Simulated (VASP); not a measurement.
# ZrTiN2 (P1) in VASP: notebook

One crystal, ZrTiN2, is run at these levels: r2SCAN; tasks: single point.

Program: VASP 6.6.1. These are calculated values, not measurements. Logs are shortened: lines on timing, memory, paths and dates and some standing lists are left out, and cuts for length are marked.

## 1. The structure

The typed cell holds 4 atoms: a = 3.159 Å, b = 3.159 Å, c = 4.460 Å, α = 90.00°, β = 90.00°, γ = 90.00°.

The cell comes from a database or a generator and needn't be the stable form of this composition.

## 2. Single point, r2SCAN

POSCAR reads:

```
ZrTiN2
1.0
    3.1587400000      0.0000000000      0.0000000000
    0.0000000000      3.1587400000      0.0000000000
    0.0000000000      0.0000000000      4.4596600000
Zr Ti N
1 1 2
Direct
    0.0034700000      0.9957600000      0.9929000000
    0.4864900000      0.5026800000      0.5056400000
    0.0114700000      0.9995200000      0.5016400000
    0.4962700000      0.5006900000      0.9943130706
```

INCAR.step1 reads:

```
  PREC = Accurate
  ENCUT = 520
  ISMEAR = -1
  SIGMA = 0.15
  LREAL = F
  LASPH = T
  NELM = 80
  NBANDS = 25
  GGA = PE
  ALGO = Normal
  EDIFF = 1E-4
  LWAVE = T
  LCHARG = F
```

INCAR.step2 reads:

```
  PREC = Accurate
  ENCUT = 520
  EDIFF = 1E-6
  ISMEAR = -1
  SIGMA = 0.15
  LREAL = F
  LASPH = T
  NELM = 80
  ALGO = Normal
  ISIF = 2
  LWAVE = F
  LCHARG = T
  METAGGA = R2SCAN
  LMIXTAU = T
  LELF = T
  LVHAR = T
  NBANDS = 25
  ISTART = 1
```

KPOINTS reads:

```
Automatic mesh
0
Gamma
  5 5 4
```

Potentials or basis: VASP PAW PBE potentials, release 64 (Zr_sv, Ti_sv, N).

Started as:

```console
$ cat potpaw_PBE.64/Zr_sv/POTCAR potpaw_PBE.64/Ti_sv/POTCAR potpaw_PBE.64/N/POTCAR > POTCAR
$ cp INCAR.step1 INCAR
$ mpirun -np 1 vasp_std > vasp.out
$ cp INCAR.step2 INCAR
$ mpirun -np 1 vasp_std > vasp.out
```

OUTCAR:

```text
PREC = Accurate
   ENCUT = 520
   EDIFF = 1E-6
   ISMEAR = -1
   LREAL = F
   LASPH = T
   NELM = 80
   ISIF = 2
   METAGGA = R2SCAN
   ISTART = 1

 ion  position               nearest neighbor table
   1  0.003  0.996  0.993-   3 2.19   4 2.21   4 2.23   4 2.24   4 2.26   3 2.27   2 3.08   2 3.10
                             2 3.13   2 3.15   2 3.16   2 3.18   2 3.21   2 3.23
   2  0.486  0.503  0.506-   3 2.17   4 2.18   3 2.19   4 2.28   3 2.28   3 2.30   1 3.08   1 3.10
                             1 3.13   1 3.15   1 3.16   1 3.18   1 3.21   1 3.23
   3  0.011  1.000  0.502-   2 2.17   2 2.19   1 2.19   1 2.27   2 2.28   2 2.30
   4  0.496  0.501  0.994-   2 2.18   1 2.21   1 2.23   1 2.24   1 2.26   2 2.28

  LATTYP: Found a simple tetragonal cell.
 ALAT       =     3.1587400000
 C/A-ratio  =     1.4118477621

  Lattice vectors:

 A1 = (   3.1587400000,   0.0000000000,   0.0000000000)
 A2 = (   0.0000000000,   3.1587400000,   0.0000000000)
 A3 = (   0.0000000000,   0.0000000000,   4.4596600000)

Analysis of symmetry for initial positions (statically):
=====================================================================
 Subroutine PRICEL returns:
 Original cell was already a primitive cell.

 Routine SETGRP: Setting up the symmetry group for a
 simple tetragonal supercell.

 Subroutine GETGRP returns: Found  1 space group operations
 (whereof  1 operations were pure point group operations)
 out of a pool of 16 trial point group operations.

The static configuration has the point symmetry C_1 .

Analysis of symmetry for dynamics (positions and initial velocities):
=====================================================================
 Subroutine PRICEL returns:
 Original cell was already a primitive cell.

 Routine SETGRP: Setting up the symmetry group for a
 simple tetragonal supercell.

 Subroutine GETGRP returns: Found  1 space group operations
 (whereof  1 operations were pure point group operations)
 out of a pool of 16 trial point group operations.

The dynamic configuration has the point symmetry C_1 .

 Subroutine INISYM returns: Found  1 space group operations
 (whereof  1 operations are pure point group operations),
 and found     1 'primitive' translations

----------------------------------------------------------------------------------------

                                     Primitive cell

  volume of cell :      44.4969

  direct lattice vectors                    reciprocal lattice vectors
     3.158740000  0.000000000  0.000000000     0.316581928  0.000000000  0.000000000
     0.000000000  3.158740000  0.000000000     0.000000000  0.316581928  0.000000000
     0.000000000  0.000000000  4.459660000     0.000000000  0.000000000  0.224232341

  length of vectors
     3.158740000  3.158740000  4.459660000     0.316581928  0.316581928  0.224232341

  position of ions in fractional coordinates (direct lattice)
     0.003470000  0.995760000  0.992900000
     0.486490000  0.502680000  0.505640000
     0.011470000  0.999520000  0.501640000
     0.496270000  0.500690000  0.994313071

  ion indices of the primitive-cell ions
   primitive index   ion index
                 1           1
                 2           2
                 3           3
                 4           4

----------------------------------------------------------------------------------------

 KPOINTS: Automatic mesh

Automatic generation of k-mesh.
 Grid dimensions read from file:
 generate k-points for:    5    5    4

 Generating k-lattice:

  Cartesian coordinates                     Fractional coordinates (reciprocal lattice)
     0.063316386  0.000000000  0.000000000     0.200000000  0.000000000  0.000000000
     0.000000000  0.063316386  0.000000000     0.000000000  0.200000000  0.000000000
     0.000000000  0.000000000  0.056058085     0.000000000  0.000000000  0.250000000

  Length of vectors
     0.063316386  0.063316386  0.056058085

  Shift w.r.t. Gamma in fractional coordinates (k-lattice)
     0.000000000  0.000000000  0.000000000

 Subroutine IBZKPT returns following result:
 ===========================================

 Found     51 irreducible k-points:

 Following reciprocal coordinates:
            Coordinates               Weight
  0.000000  0.000000  0.000000      1.000000
  0.200000  0.000000  0.000000      2.000000
  0.000000  0.200000  0.000000      2.000000
  0.400000  0.000000  0.000000      2.000000
  0.000000  0.400000  0.000000      2.000000
  0.200000  0.200000  0.000000      2.000000
[... 16 lines left out ...]
  0.200000  0.200000  0.250000      2.000000
 -0.200000  0.200000  0.250000      2.000000
 [... further k-points ...]
   k-points           NKPTS =     51   k-points in BZ     NKDIM =     51   number of bands    NBANDS=     25
   number of dos      NEDOS =    301   number of ions     NIONS =      4
   total plane-waves  NPLWV =  20736
   dimension x,y,z NGX =    24 NGY =   24 NGZ =   36
   dimension x,y,z NGXF=    48 NGYF=   48 NGZF=   72
   ions per type =               1   1   2
   NGX,Y,Z   is equivalent  to a cutoff of  12.63, 12.63, 13.42 a.u.
   NGXF,Y,Z  is equivalent  to a cutoff of  25.26, 25.26, 26.84 a.u.
 SYSTEM =  unknown system
   PREC   = accura    normal or accurate (medium, high low for compatibility)
   ISTART =      1    job   : 0-new  1-cont  2-samecut
   ICHARG =      0    charge: 1-file 2-atom 10-const
   ISPIN  =      1    spin polarized calculation?
   LNONCOLLINEAR =      F non collinear calculations
   LSORBIT =      F    spin-orbit coupling
   LASPH  =      T    aspherical Exc in radial PAW
   ENCUT  =  520.0 eV  38.22 Ry    6.18 a.u.   5.87  5.87  8.29*2*pi/ulx,y,z
   NELM   =     80;   NELMIN=  2; NELMDL=  0     # of ELM steps
   EDIFF  = 0.1E-05   stopping-criterion for ELM
   LREAL  =      F    real-space projection
   EDIFFG = 0.1E-04   stopping-criterion for IOM
   NSW    =      0    number of steps for IOM
   IBRION =     -1    ionic relax: 0-MD 1-quasi-New 2-CG
   NFREE  =      0    steps in history (QN), initial steepest desc. (CG)
   ISIF   =      2    stress and relaxation
   ISYM   =      2    0-nonsym 1-usesym 2-fastsym
   POTIM  = 0.5000    time-step for ionic-motion
   TEBEG  =    0.0;   TEEND  =   0.0 temperature during run
   PSTRESS=    0.0 pullay stress
   NELECT =      34.0000    total number of electrons
   NUPDOWN=      -1.0000    fix difference up-down
   EMIN   =  10.00;   EMAX   =-10.00  energy-range for DOS
   EFERMI =   0.00;   METHOD = LEGACY
   ISMEAR =    -1;   SIGMA  =   0.15  broadening in eV -4-tet -1-fermi 0-gaus
   EFERMI_NEDOS =   21; number of points for ismear=-14 and -15
   IALGO  =     38    algorithm
   IMIX   =      4    mixing-type and parameters
     AMIX     =   0.40;   BMIX     =  1.00
     AMIX_MAG =   1.60;   BMIX_MAG =  1.00
  volume/ion in A,a.u.               =      11.12        75.07
  Fermi-wavevector in a.u.,A,eV,Ry     =   1.496665  2.828287 30.477138  2.240006
  Thomas-Fermi vector in A             =   2.608652
   LORBIT       =      0    0 simple, 1 ext, 2 COOP (PROOUT), +10 PAW based schemes
   METAGGA = R2SCAN    functional components
   LHFCALC =     F    Hartree Fock is set to
   AEXX    =    0.0000 exact exchange contribution
   IVDW    =     0    specifies the selected vdW correction
   LEPSILON=     F    determine dielectric tensor
   LRPA    =     F    only Hartree local field effects (RPA)
 non-spin polarized calculation
  energy-cutoff  :      520.00
  volume of cell :       44.50
 maximum number of plane-waves:      1220
   NGX = 11   NGY = 11   NGZ = 17

 number of electron      34.0000000 magnetization

 Free energy of the ion-electron system (eV)
  ---------------------------------------------------
  ext. energy  EPLUGINS =         0.00000000
  ---------------------------------------------------
  free energy    TOTEN  =       -61.58194896 eV

  energy without entropy =      -61.47108397  energy(sigma->0) =      -61.52651646

 E-fermi :  11.4447     XC(G=0): -13.3569

 val. band max:       11.2711629918   @ k =   0.2000   0.0000   0.0000
 cond. band min:      11.5054483636   @ k =   0.2000   0.2000   0.0000
 fundamental gap:      0.2342853718
 Fermi energy:        11.4446618322

 k-point     1 :       0.0000    0.0000    0.0000
  band No.  band energies     occupation
      1     -48.9674      2.00000
      2     -39.6686      2.00000
      3     -24.1961      2.00000
      4     -24.1183      2.00000
      5     -24.1174      2.00000
      6     -17.1733      2.00000
[... 17 lines left out ...]
     24      14.9798      0.00000
     25      14.9997      0.00000

 k-point     2 :       0.2000    0.0000    0.0000
  band No.  band energies     occupation
      1     -48.9615      2.00000
      2     -39.6451      2.00000
      3     -24.1886      2.00000
      4     -24.1868      2.00000
      5     -24.1081      2.00000
      6     -17.1552      2.00000
[... 17 lines left out ...]
     24      14.7331      0.00000
     25      16.4878      0.00000

 k-point     3 :       0.0000    0.2000    0.0000
  band No.  band energies     occupation
      1     -48.9615      2.00000
      2     -39.6451      2.00000
      3     -24.1891      2.00000
      4     -24.1867      2.00000
      5     -24.1083      2.00000
      6     -17.1541      2.00000
[... 17 lines left out ...]
     24      14.7783      0.00000
     25      16.4816      0.00000

 k-point     4 :       0.4000    0.0000    0.0000
  band No.  band energies     occupation
      1     -48.9520      2.00000
      2     -39.6067      2.00000
      3     -24.3008      2.00000
      4     -24.1719      2.00000
      5     -24.0926      2.00000
      6     -17.6354      2.00000
[... 17 lines left out ...]
     24      15.8405      0.00000
     25      16.6228      0.00000
[... 477 lines left out ...]
 k-point    22 :       0.0000   -0.4000    0.2500
  band No.  band energies     occupation
      1     -48.9518      2.00000
      2     -39.6060      2.00000
      3     -24.3066      2.00000
      4     -24.1815      2.00000
      5     -24.0925      2.00000
      6     -17.6187      2.00000
[... 17 lines left out ...]
     24      15.8850      0.00000
     25      17.7663      0.00000

 k-point    23 :       0.2000    0.2000    0.2500
  band No.  band energies     occupation
      1     -48.9556      2.00000
      2     -39.6215      2.00000
      3     -24.1869      2.00000
      4     -24.1824      2.00000
      5     -24.1706      2.00000
      6     -17.1790      2.00000
[... 17 lines left out ...]
     24      15.1680      0.00000
     25      16.0936      0.00000

 k-point    24 :      -0.2000    0.2000    0.2500
  band No.  band energies     occupation
      1     -48.9556      2.00000
      2     -39.6215      2.00000
      3     -24.1868      2.00000
      4     -24.1825      2.00000
      5     -24.1705      2.00000
      6     -17.1796      2.00000
[... 17 lines left out ...]
     24      15.1524      0.00000
     25      16.0792      0.00000

 [... further k-points ...]
[... 5 lines left out ...]
  --------------------------------------------------------------------------------------
  -------------------------------------------------------------------------------------
  Total       -1.0581352     -1.0809723     -0.5936048     -0.0363624      0.0144451     -0.0326092
  in kB      -38.0997610    -38.9220447    -21.3736400     -1.3092837      0.5201161     -1.1741436
  external PRESSURE =     -32.7984819 kB  Pullay stress =       0.0000000 kB

 VOLUME and BASIS-vectors are now :
 -----------------------------------------------------------------------------
  energy-cutoff  :      520.00
  volume of cell :       44.50
      direct lattice vectors                 reciprocal lattice vectors
     3.158740000  0.000000000  0.000000000     0.316581928  0.000000000  0.000000000
     0.000000000  3.158740000  0.000000000     0.000000000  0.316581928  0.000000000
     0.000000000  0.000000000  4.459660000     0.000000000  0.000000000  0.224232341

 POSITION                                       TOTAL-FORCE (eV/Angst)
 -----------------------------------------------------------------------------------
      0.01096      3.14535      4.42800        -0.269419      0.239178      0.551593
      1.53670      1.58784      2.25498         0.391470     -0.083491     -0.431904
      0.03623      3.15722      2.23714        -0.317509     -0.009284     -0.307296
      1.56759      1.58155      4.43430         0.195457     -0.146402      0.187606
 -----------------------------------------------------------------------------------
    total drift:                                0.001692      0.000313      0.005903

  FREE ENERGIE OF THE ION-ELECTRON SYSTEM (eV)
  ---------------------------------------------------
  free  energy   TOTEN  =       -61.5819489558 eV

  energy  without entropy=      -61.4710839708  energy(sigma->0) =      -61.52651646
```

Wall time 2.1 min (1 thread of AMD EPYC 9R45 (Zen 5), shared host); peak memory 0.17 GiB.

Results:

* Free energy: -61.5819 eV
* Pressure: -3.3 GPa
* Largest force: 0.659 eV/Å
* Band gap on the k mesh: none (metal or under the smearing width)

Forces in eV/Å, atoms in the order of the input:
```
Zr  -0.269  0.239  0.552
Ti   0.391 -0.083 -0.432
N   -0.318 -0.009 -0.307
N    0.195 -0.146  0.188
```

Levels at points of the mesh, in eV from the Fermi level:
| k point | band 13 | band 14 | band 15 | band 16 | band 17 | band 18 | band 19 | band 20 | band 21 | band 22 |
| --- | --- | --- | --- | --- | --- | --- | --- | --- | --- | --- |
| (0.00, 0.00, 0.00) | -3.48 | -3.22 | -2.68 | -2.60 | -2.48 | -0.46 | -0.43 | -0.34 | 0.79 | 0.92 |
| (0.00, 0.00, 0.50) | -3.73 | -3.67 | -3.51 | -3.48 | -2.16 | -1.59 | 0.91 | 1.33 | 1.34 | 2.57 |

Caveat: the k mesh is coarse (spacing up to 0.40 Å⁻¹), so the values aren't converged; the PAW data sets were made with another functional, which shifts forces and pressure a little.

## 3. Single point, r2SCAN

POSCAR: that of step 2 with these lines changed.

```diff
@@ -11,2 +11,2 @@
     0.0114700000      0.9995200000      0.5016400000
-    0.4962700000      0.5006900000      0.9943130706
+    0.4962700000      0.5006900000      0.9987977174
```

INCAR.step1 reads:

```
  ALGO = Normal
  EDIFF = 1E-4
  ENCUT = 520
  GGA = PE
  ISMEAR = -1
  LASPH = True
  LCHARG = False
  LREAL = False
  LWAVE = True
  NBANDS = 25
  NELM = 80
  PREC = Accurate
  SIGMA = 0.15
```

INCAR.step2 reads:

```
  ALGO = Normal
  EDIFF = 1E-6
  ENCUT = 520
  ISIF = 2
  ISMEAR = -1
  ISTART = 1
  LASPH = True
  LCHARG = False
  LMIXTAU = True
  LREAL = False
  LWAVE = False
  METAGGA = R2SCAN
  NBANDS = 25
  NELM = 80
  PREC = Accurate
  SIGMA = 0.15
```

KPOINTS reads:

```
k-points
0
Gamma
  5 5 4
```

Potentials or basis: VASP PAW PBE potentials, release 64 (Zr_sv, Ti_sv, N).

Started as:

```console
$ cat potpaw_PBE.64/Zr_sv/POTCAR potpaw_PBE.64/Ti_sv/POTCAR potpaw_PBE.64/N/POTCAR > POTCAR
$ cp INCAR.step1 INCAR
$ mpirun -np 1 vasp_std > vasp.out
$ cp INCAR.step2 INCAR
$ mpirun -np 1 vasp_std > vasp.out
```

Run time: 2 min. Hardware: 1 thread of AMD EPYC 9R45 (Zen 5), shared host; peak memory 0.17 GiB.

The run converged. Its results:

* Free energy: -61.5840 eV
* Pressure: -3.4 GPa
* Largest force: 0.732 eV/Å
* Band gap on the k mesh: none (metal or under the smearing width)

Forces on the atoms (eV/Å):
```
Zr  -0.269  0.239  0.637
Ti   0.391 -0.083 -0.355
N   -0.317 -0.009 -0.294
N    0.195 -0.146  0.012
```

Stress tensor (GPa, compression positive):
```
-3.85 -0.13 -0.11
-0.13 -3.94  0.04
-0.11  0.04 -2.30
```

Levels at points of the mesh, in eV from the Fermi level:
| k point | band 15 | band 16 | band 17 | band 18 | band 19 | band 20 |
| --- | --- | --- | --- | --- | --- | --- |
| (0.00, 0.00, 0.00) | -2.68 | -2.59 | -2.47 | -0.46 | -0.43 | -0.34 |
| (0.00, 0.00, 0.50) | -3.50 | -3.47 | -2.15 | -1.59 | 0.91 | 1.33 |

Caveat: the k mesh is coarse (spacing up to 0.40 Å⁻¹), so the values aren't converged; the PAW data sets were made with another functional, which shifts forces and pressure a little.

## 4. Single point, r2SCAN

POSCAR: that of step 3 with these lines changed.

```diff
@@ -11,2 +11,2 @@
     0.0114700000      0.9995200000      0.5016400000
-    0.4962700000      0.5006900000      0.9987977174
+    0.4962700000      0.5006900000      0.9916222826
```

INCAR.step1 reads:

```
PREC = Accurate
ENCUT = 520
ISMEAR = -1
SIGMA = 0.15
LREAL = F
LASPH = T
NELM = 60
NBANDS = 25
GGA = PE
ALGO = Normal
EDIFF = 1E-4
LWAVE = T
LCHARG = F
```

INCAR.step2 reads:

```
PREC = Accurate
ENCUT = 520
EDIFF = 1E-6
ISMEAR = -1
SIGMA = 0.15
LREAL = F
LASPH = T
NELM = 60
ALGO = Normal
ISIF = 2
LWAVE = F
LCHARG = T
METAGGA = R2SCAN
LMIXTAU = T
LELF = T
LVHAR = T
NBANDS = 25
ISTART = 1
```

KPOINTS reads:

```
Automatic mesh
0
Gamma
  5 5 4
```

Started as:

```console
$ cat potpaw_PBE.64/Zr_sv/POTCAR potpaw_PBE.64/Ti_sv/POTCAR potpaw_PBE.64/N/POTCAR > POTCAR
$ cp INCAR.step1 INCAR
$ mpirun -np 1 vasp_std > vasp.out
$ cp INCAR.step2 INCAR
$ mpirun -np 1 vasp_std > vasp.out
```

It took 2 min on 1 thread of AMD EPYC 9R45 (Zen 5), shared host; peak memory 0.17 GiB.

It converged, with:

* Free energy: -61.5790 eV
* Pressure: -3.2 GPa
* Largest force: 0.624 eV/Å
* Band gap on the k mesh: none (metal or under the smearing width)

Forces on the atoms (eV/Å):
```
Zr  -0.269  0.239  0.500
Ti   0.392 -0.084 -0.479
N   -0.318 -0.009 -0.316
N    0.196 -0.147  0.294
```

Stress tensor (GPa, compression positive):
```
-3.78 -0.13 -0.12
-0.13 -3.87  0.06
-0.12  0.06 -2.00
```

Levels at points of the mesh, in eV from the Fermi level:
| k point | band 15 | band 16 | band 17 | band 18 | band 19 | band 20 |
| --- | --- | --- | --- | --- | --- | --- |
| (0.00, 0.00, 0.00) | -2.68 | -2.60 | -2.48 | -0.45 | -0.42 | -0.34 |
| (0.00, 0.00, 0.50) | -3.52 | -3.48 | -2.16 | -1.59 | 0.91 | 1.34 |

Caveat: the k mesh is coarse (spacing up to 0.40 Å⁻¹), so the values aren't converged; the PAW data sets were made with another functional, which shifts forces and pressure a little.

(Continued in part 2 of 2.)
